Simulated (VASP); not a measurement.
ZrBr, 4 atoms in the cell. The structure is trigonal, space group P-3m1 (No. 164). The conventional cell has a = 3.360 Å, b = 3.360 Å, c = 9.715 Å, α = 90.00°, β = 90.00°, γ = 120.00°. Zr (site symmetry 3m) has 3 Br at 2.70 Å and 3 Zr at 3.09 Å as nearest neighbours. Around Br (site symmetry 3m) lie 3 Zr at 2.70 Å. The cell comes from a database or a generator and needn't be the stable form of this composition. The cell isn't the ideal one: volume scaled by 0.92.

```yaml
Program: VASP 6.6.1
Task: electrostatic potential
Functional: BLYP
Dispersion: D3(BJ)
Potentials_or_basis: VASP PAW PBE potentials, release 64 (Zr_sv, Br)
Cutoff: 520 eV
k_mesh: 7 × 7 × 3
Occupations: gaussian, width 0.05 eV
Spin: spin-orbit coupling, no magnetisation
Further_INCAR_settings: ALGO = Normal; EDIFF = 1e-06
```

Potentials or basis: VASP PAW PBE potentials, release 64 (Zr_sv, Br).

Run with:

```console
$ cat potpaw_PBE.64/Zr_sv/POTCAR potpaw_PBE.64/Br/POTCAR > POTCAR
$ mpirun -np 1 vasp_ncl > vasp.out
```

Hardware: 1 thread of Intel(R) Xeon(R) Platinum 8488C (Sapphire Rapids), on a shared host.

Task: Estimate the wall time of this run.

Result: Wall time 3.3 min on 1 thread of Intel(R) Xeon(R) Platinum 8488C (Sapphire Rapids), with other jobs on the host, peak memory 0.5 GiB. Counts: scf iterations 14, k points 20.
